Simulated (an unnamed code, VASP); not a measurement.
# Co2Ge in two plane-wave programs

One calculation is typed for both programs; each brings its own data sets. How far apart do they land? The two relaxations start from unlike cells of this crystal (the structure described is the unnamed code's start), so only their ends are compared.

Calculated with the unnamed code; plane waves, with VASP 6.6.1 beside it; RPBE.

In doubt: warnings of the run leave room for a lower electronic state, so energies may not be the lowest and differences between runs may mislead.

### 1. Starting point

The structure is hexagonal, space group P6_3/mmc (No. 194). Conventional cell: a = 3.914 Å, b = 3.914 Å, c = 5.004 Å, α = 90.00°, β = 90.00°, γ = 120.00°. Co has 5 Ge at 2.26 to 2.50 Å and 6 Co at 2.58 Å nearest. Nearest to Co lie 8 Co at 2.50 to 2.58 Å and 6 Ge at 2.58 Å. Ge has 11 Co at 2.26 to 2.58 Å nearest. Farther neighbours are not listed.

### 2. The unnamed code: relaxation of cell and atoms, RPBE

The unnamed code runs on its default PAW (the set named soft_2) files.

The relaxed volume is the usual yardstick between codes: in a stiff, nearly cubic crystal its relative difference is about their pressure difference at one cell divided by the bulk modulus.

input.yaml reads:

```yaml
crystal:
  lattice:
    - [3.914, 0.0, 0.0]
    - [-1.957, 3.389623, 0.0]
    - [0.0, 0.0, 5.004]
  atoms:
    - { symbol: Co, position: [0.66666667, 0.33333333, 0.25], spin: 3.0 }
    - { symbol: Co, position: [0.0, 0.0, 0.5], spin: 3.0 }
    - { symbol: Co, position: [0.0, 0.0, 0.0], spin: 3.0 }
    - { symbol: Co, position: [0.33333333, 0.66666667, 0.75], spin: 3.0 }
    - { symbol: Ge, position: [0.33333333, 0.66666667, 0.25] }
    - { symbol: Ge, position: [0.66666667, 0.33333333, 0.75] }
kpoints:
  mp_grid: { grid: [9, 9, 6] }
hamiltonian:
  xc: rpbe
scf:
  occupations: { method: gaussian, width: 0.1 }
output:
  forces: true
  stress: true
  eigenvalues: true
  populations: true
magnetization:
  spin_polarized: true
relax:
  adjacent_minimum: "off"
  f_tol: 0.005
  max_steps: 60
  cell: { stress_tol: 0.03 }
```

Command:

```sh
$ dft run input.yaml --threads 4 --pin off --max-ram 16384MiB --backend cpu --events-out ev --progress --plain --runs-dir out
```

Numbers of over 12 decimals in the logs are rounded to 6 here.

Log:

```text
Engine: dft, x86_64-unknown-linux-gnu
Pseudopotentials: kind: paw
Pseudopotential: Co, paw, valence charge 17, recommended cutoff 420 eV (normal), Co.paw
Pseudopotential: Ge, paw, valence charge 14, recommended cutoff 420 eV (normal), Ge.paw
Functional definition: RPBE
  parameter kappa = 0.804
  parameter beta = 0.066725
  exchange = rpbe_x(kappa = kappa, mu = beta*pi^2/3)
  correlation = pbe_c(beta = beta)
Crystal: 6 atoms, lattice volume = 66.388 Å³
Basis set: ecut = 420 eV, 1289 PW (Γ), exchange–correlation on 54×54×72 points (8 copies of the dense FFT grid, shifted against one another)
Bands: 65, of which v1, the nominal top of the filled ones, is band 48 counted from 1 (47 counted from 0)
Symmetry: 24 space group operations
Space group: P63/mmc (ITA 194), of the structure as read, at distance tolerance 4.0e-5 Å
Magnetic group: BNS 194.263 (UNI 1493), of the structure as read, at distance tolerance 4.0e-5 Å
k-points: 48 of 486
Non-local potential: Co, projectors of the file, l = 0: 3, l = 1: 2, l = 2: 3, l = 3: 1
Non-local potential: Ge, projectors of the file, l = 0: 2, l = 1: 2, l = 2: 3, l = 3: 1
PAW form: soft (Blöchl's): semilocal exchange-correlation on the pseudo side does not see the compensation charge
PAW frozen core: Co, regenerated for the run's functional, and the local potential with it (the file was generated under x = pbe(κ = 0.804, μ = 0.219515), c = pbe(β = 0.066725))
PAW frozen core: Ge, regenerated for the run's functional, and the local potential with it (the file was generated under x = pbe(κ = 0.804, μ = 0.219515), c = pbe(β = 0.066725))
PAW one-centre angular grid: Co, 590 points (default); XC on 64 Gauss nodes
PAW one-centre angular grid: Ge, 590 points (default); XC on 64 Gauss nodes
Initial density: superposition of atomic densities (chi_scale 0.1, normalization cell)
Starting moments: Σ|m| = 12 μB on 4 of 6 sites
Initial wavefunctions: pseudopotential atomic-orbital guess
Functional: x = rpbe, c = pbe(β = 0.066725)
SCF iter   1: F=—  HF=-29116.377922 eV  |F-HF|=—  |Δ(HF+E_count)|=         —  Δρ=1.11e-1 (↑1.11e-1 ↓4.76e-2)  dr2=3.00e0  dr2_m=3.26e0  M=7.849 μB ∫|m|=8.715 μB  β_m=0.30  ethr=3.10e-3  ⟨swp⟩=5.4  Hψ=20359  notcnv=0  defer=52
Mixer restart at iter 1: flushing history
preconditioner: auto → Kerker (q_TF=auto, 2.901 Å⁻¹)  [metal: Δε(μ)=0.003 eV  Ē_g=16.799 eV  σ=0.100 eV  W_gap=0.02  n_scr=22 (ndim 8)  ℏωp=36.5 eV  f_vac=0.000  D(μ)=9.56/eV (n_scr^D=158)]
spin=Collinear: Kerker preconditioning applied to the charge; magnetization (m = ρ↑ − ρ↓) channel mixes plain (no charge-response kernel on spin).
SCF iter   2: F=—  HF=-29117.024114 eV  |F-HF|=—  |Δ(HF+E_count)|=   6.46e-1  Δρ=7.17e-2 (↑7.09e-2 ↓7.17e-2)  dr2=3.78e-1  dr2_m=2.98e0  M=7.167 μB ∫|m|=8.088 μB  β_m=0.65  ethr=3.10e-3  ⟨swp⟩=2.0  Hψ=7991  notcnv=0  defer=743
SCF iter   3: F=—  HF=-29121.909596 eV  |F-HF|=—  |Δ(HF+E_count)|=    4.89e0  Δρ=7.99e-2 (↑4.92e-2 ↓7.99e-2)  dr2=8.97e-1  dr2_m=2.47e0  M=5.850 μB ∫|m|=6.865 μB  β_m=0.48  ethr=3.94e-4  ⟨swp⟩=2.0  Hψ=9051  notcnv=0  defer=743
SCF iter   4: F=—  HF=-29124.386849 eV  |F-HF|=—  |Δ(HF+E_count)|=    2.48e0  Δρ=5.35e-2 (↑2.84e-2 ↓5.35e-2)  dr2=6.00e-1  dr2_m=9.91e-1  M=4.914 μB ∫|m|=5.758 μB  β_m=0.81  ethr=3.94e-4  ⟨swp⟩=2.0  Hψ=9302  notcnv=0  defer=771
SCF iter   5: F=—  HF=-29125.365015 eV  |F-HF|=—  |Δ(HF+E_count)|=   9.78e-1  Δρ=3.75e-2 (↑3.75e-2 ↓1.35e-2)  dr2=7.78e-1  dr2_m=1.76e-1  M=3.209 μB ∫|m|=3.803 μB  β_m=0.96  ethr=3.94e-4  ⟨swp⟩=2.5  Hψ=12511  notcnv=0  defer=795
SCF iter   6: F=—  HF=-29125.469683 eV  |F-HF|=—  |Δ(HF+E_count)|=   1.05e-1  Δρ=3.51e-2 (↑3.51e-2 ↓1.24e-2)  dr2=8.86e-1  dr2_m=8.98e-2  M=2.454 μB ∫|m|=2.960 μB  β_m=0.98  ethr=3.94e-4  ⟨swp⟩=2.0  Hψ=8983  notcnv=0  defer=820
SCF iter   7: F=—  HF=-29125.548516 eV  |F-HF|=—  |Δ(HF+E_count)|=         —  Δρ=3.60e-2 (↑3.60e-2 ↓2.69e-2)  dr2=7.98e-1  dr2_m=3.70e-1  M=0.989 μB ∫|m|=1.280 μB  β_m=0.98  ethr=3.94e-4  ⟨swp⟩=2.0  Hψ=8814  notcnv=0  defer=819
Mixer restart at iter 7: flushing history
SCF iter   8: F=—  HF=-29125.840823 eV  |F-HF|=—  |Δ(HF+E_count)|=   2.92e-1  Δρ=3.14e-2 (↑2.99e-2 ↓3.14e-2)  dr2=9.96e-1  dr2_m=5.84e-2  M=0.862 μB ∫|m|=1.062 μB  β_m=0.84  ethr=3.94e-4  ⟨swp⟩=3.0  Hψ=12580  notcnv=0  defer=857
SCF iter   9: F=—  HF=-29125.641152 eV  |F-HF|=—  |Δ(HF+E_count)|=   2.00e-1  Δρ=2.37e-2 (↑2.37e-2 ↓1.89e-2)  dr2=4.75e-1  dr2_m=1.03e-1  M=0.679 μB ∫|m|=0.849 μB  β_m=0.80  ethr=3.94e-4  ⟨swp⟩=3.0  Hψ=12534  notcnv=0  defer=856
SCF iter  10: F=—  HF=-29125.565428 eV  |F-HF|=—  |Δ(HF+E_count)|=   7.57e-2  Δρ=1.21e-2 (↑1.21e-2 ↓1.96e-3)  dr2=5.10e-2  dr2_m=2.21e-2  M=0.553 μB ∫|m|=0.670 μB  β_m=0.74  ethr=3.94e-4  ⟨swp⟩=2.0  Hψ=8876  notcnv=0  defer=852
[...]
eigensolver tolerance schedule: the retry pair's looser diagonalisation over-reported the residual by 8181.93 of it (diagonalisation noise at 0.12 of the residual, at the tolerance the schedule requests for it); recorded, not acted on — ethr = c·dr2/N_el stays at c = 1.0e-1
preconditioner: auto → Kerker (q_TF=auto, 2.402 Å⁻¹)  [metal: Δε(μ)=0.023 eV  Ē_g=16.499 eV  σ=0.100 eV  W_gap=0.13  n_scr=20 (ndim 8)  ℏωp=35.2 eV  f_vac=0.000  D(μ)=5.87/eV (n_scr^D=72)]
spin=Collinear: Kerker preconditioning applied to the charge; magnetization (m = ρ↑ − ρ↓) channel mixes plain (no charge-response kernel on spin).
SCF iter   2: F=—  HF=-29125.786551 eV  |F-HF|=—  |Δ(HF+E_count)|=   3.54e-6  Δρ=6.93e-7 (↑5.77e-7 ↓6.93e-7)  dr2=4.10e-10  dr2_m=2.28e-11  M=-0.701 μB ∫|m|=0.834 μB  β_m=0.48  ethr=4.83e-12  ⟨swp⟩=3.0  Hψ=13151  notcnv=0
SCF iter   3: F=—  HF=-29125.786551 eV  |F-HF|=—  |Δ(HF+E_count)|=  7.64e-11  Δρ=5.39e-7 (↑5.39e-7 ↓4.38e-7)  dr2=1.29e-10  dr2_m=3.93e-12  M=-0.701 μB ∫|m|=0.834 μB  β_m=0.52  ethr=1.00e-12  ⟨swp⟩=2.3  Hψ=10319  notcnv=0
SCF iter   4: F=—  HF=-29125.786551 eV  |F-HF|=—  |Δ(HF+E_count)|=  5.46e-11  Δρ=1.40e-7 (↑9.99e-8 ↓1.40e-7)  dr2=2.00e-11  dr2_m=2.85e-12  M=-0.701 μB ∫|m|=0.834 μB  β_m=0.67  ethr=1.00e-12  ⟨swp⟩=1.0  Hψ=6240  notcnv=0
SCF iter   5: F=—  HF=-29125.786551 eV  |F-HF|=—  |Δ(HF+E_count)|=  7.64e-11  Δρ=2.26e-7 (↑8.78e-8 ↓2.26e-7)  dr2=3.03e-11  dr2_m=1.12e-11  M=-0.701 μB ∫|m|=0.834 μB  β_m=0.83  ethr=1.00e-12  ⟨swp⟩=1.0  Hψ=6240  notcnv=0
SCF iter   6: F=—  HF=-29125.786551 eV  |F-HF|=—  |Δ(HF+E_count)|=  4.73e-11  Δρ=1.09e-7 (↑4.81e-8 ↓1.09e-7)  dr2=1.03e-11  dr2_m=1.90e-12  M=-0.701 μB ∫|m|=0.834 μB  β_m=0.92  ethr=1.00e-12  ⟨swp⟩=1.0  Hψ=6240  notcnv=0
SCF iter   7: F=—  HF=-29125.786551 eV  |F-HF|=—  |Δ(HF+E_count)|=  3.64e-12  Δρ=1.09e-7 (↑1.09e-7 ↓8.86e-8)  dr2=6.78e-12  dr2_m=3.53e-12  M=-0.701 μB ∫|m|=0.834 μB  β_m=0.96  ethr=1.00e-12  ⟨swp⟩=1.0  Hψ=6240  notcnv=0
SCF iter   8: F=-29125.786551 eV  HF=-29125.786551 eV  |F-HF|=2.18e-11  |Δ(HF+E_count)|=    0.00e0  Δρ=1.08e-7 (↑1.08e-7 ↓7.73e-8)  dr2=1.75e-11  dr2_m=2.30e-13  M=-0.701 μB ∫|m|=0.834 μB  ethr=1.00e-12  ⟨swp⟩=3.1  Hψ=21868  notcnv=0
the starting moments were not kept: the SCF closed with an absolute magnetisation of 8.3e-1 μB, where they sum to 12 μB in size (4 sites). That is at most 0.1 of that sum.
SCF 8 converged in 8 iterations: F = -29125.786551 eV  dr2 = 1.75e-11
relax step   8: F+E_penalty+E_count = -29125.78655144 eV  Δ(F+E_penalty+E_count) = -3.973e-5 eV  max|allowed force component| = 7.401e-17 eV/Å  Δτ_max = 0.0000 Å  P = +0.002 GPa  Ω = 71.064 Å³  stress off target by 4.41e-3 GPa  SCF on the basis re-selected at this cell (its energy is not comparable with the rows above)  (8 SCF iters)
basis re-selected at this cell: Δ(F+E_penalty+E_count) = -3.973e-5 eV, ΔP = -0.001 GPa vs the last step (what re-selecting the basis moved, of the pressure what is left beyond the Pulay correction that the steps carried, after the strain that the cell walked since its last selection, with what the two solves' SCF thresholds leave and, on support functions, any second-order correction that the steps lacked; it is no m [...]
SCF converged after 8 iterations
Magnetization: -0.7011 μB (47.6495 up, 48.3505 down)
Absolute magnetization: 0.8340 μB (∫|ρ↑−ρ↓|, with the PAW one-centre terms)
Spin contamination: 0.0097 ħ² per cell (⟨S²⟩ above its minimum at these occupations)
Per-site moments (μB) at R_I (Å): [(-0.146529, 0.959785), (-0.234476, 1.042058), (-0.234476, 1.042058), (-0.146529, 0.959785), (0.00752342, 0.959785), (0.00752342, 0.959785)]
Free energy (F): -29125.786551 eV
Harris-Foulkes:  -29125.786551 eV  (|F-HF|=2.18e-11)
Internal energy: -29125.757207 eV  (E = F + TS)
E sigma→0 (E₀):  -29125.771879 eV
Entropy (-TS):   -0.029344 eV (-4.891 meV/atom)
Fermi energy:    17.600512 eV
--- Per-component energies (eV) ---
  E_band       = -1067.987268
  E_kinetic    = 2044.234651
  E_local      = -15481.300544  (includes V_loc(G=0)·N_el)
  E_nonlocal   = 2670.543371
  E_hartree    = 6625.452803
  E_xc         = -788.593880
  E_vxc        = -950.693385  (∫ρ·V_xc dr)
  E_paw        = -10145.356658  (= ΣΔE_a)
  E_vpaw       = -2601.678384  (= ΣTr[D̂ρ^β])
  E_aug_tail   = 0.000959  (compensation charges beyond the density's cutoff)
  E_ewald      = -14050.188819
  E_core_change = -0.549092  (= ΣΔE_core)
  E_smearing   = -0.029344  (= −TS)
  E_closure    = 0.000000  (closes the sum)
  Σ components = -29125.786551   (vs F -29125.786551, Δ=0.00e0)
--- Forces (eV/Å), atoms counted from 1 ---
  atom   1  Co     0.00000000    -0.00000000     0.00000000
  atom   2  Co     0.00000000    -0.00000000     0.00000000
  atom   3  Co    -0.00000000    -0.00000000     0.00000000
  atom   4  Co     0.00000000     0.00000000     0.00000000
  atom   5  Ge     0.00000000    -0.00000000     0.00000000
  atom   6  Ge    -0.00000000     0.00000000     0.00000000
  max |Σ_I F_I| component: 4.21e-30 eV/Å
--- Stress (GPa, compression-positive) ---
        0.004413      -0.000000       0.000000
       -0.000000       0.004413       0.000000
        0.000000       0.000000      -0.001670
  P = ⅓ Tr σ = 0.0024 GPa (0.024 kbar)
--- Band table (eV; the first three rows and the last of 96) ---
  k-point 0 ↑: bands = [... 44 lower, 17.3159, 17.4721, 18.0584, 18.0584, 18.6487, 20.3261, 21.0019, 21.1594, ... 13 higher]
  k-point 1 ↑: bands = [... 44 lower, 17.3162, 17.4413, 17.9759, 17.9759, 18.8674, 20.4226, 20.4642, 21.2042, ... 13 higher]
  k-point 2 ↑: bands = [... 44 lower, 17.3241, 17.3241, 17.7488, 17.7488, 19.3682, 19.9011, 21.0900, 21.3428, ... 13 higher]
  k-point 47 ↓: bands = [... 44 lower, 17.0431, 17.0431, 17.2480, 17.2480, 17.2708, 17.2708, 18.1271, 18.1271, ... 13 higher]
--- Relaxed structure (6 steps of the walk, 6 accepted, 2 SCFs on fresh bases) ---
  F+E_penalty+E_count = -29125.78655144 eV   max|allowed force component| = 7.401e-17 eV/Å   (the final SCF, on the basis selected at the relaxed cell)
  cell:  # Å, volume = 71.0640 Å³
    - [4.030052, 0.0, 0.0]
    - [-2.015026, 3.490127, 0.0]
    - [0.0, 0.0, 5.052401]
  atoms:
    - { symbol: Co, position: [0.666667, 0.333333, 0.25] }
    - { symbol: Co, position: [0, 0, 0.5] }
    - { symbol: Co, position: [0, 0, 0] }
    - { symbol: Co, position: [0.333333, 0.666667, 0.75] }
    - { symbol: Ge, position: [0.333333, 0.666667, 0.25] }
    - { symbol: Ge, position: [0.666667, 0.333333, 0.75] }
--- Löwdin populations: 6 sites ---
  site symbol       q [e]    m [muB]
     0     Co     16.6282    -0.1453
     1     Co     16.5592    -0.2361
     2     Co     16.5592    -0.2361
     3     Co     16.6282    -0.1453
     4     Ge     14.4706     0.0212
     5     Ge     14.4706     0.0212
  spilling = 0.007126 (of n_electrons = 96.000000)
```

The job ended after 72 s (4 threads of Intel Xeon Platinum 8488C (Sapphire Rapids), shared host; peak memory 0.74 GiB).

In the SCF lines HF is the Harris–Foulkes energy and dr2 the Hartree energy of the density residual, in eV; the loop may stop once dr2 is under the threshold and the program's other checks hold. Hψ counts applications of the Hamiltonian.

(Continued in part 2 of 2.)

[Lines on the potential files, build, host, timing and source positions are cut from VASP's logs without a mark.]

[Logs are printed without paths, hosts, clocks, repeated set-up lines and the standing remarks that a program may print on its own settings, such as how far it seeks lower states.]

[Hosts, paths, dates, database ids (printed as entryN), source tags and the programs' standing remarks are cut or masked in the printed files.]

[VASP runs that did not converge can be left out without a line of their own.]
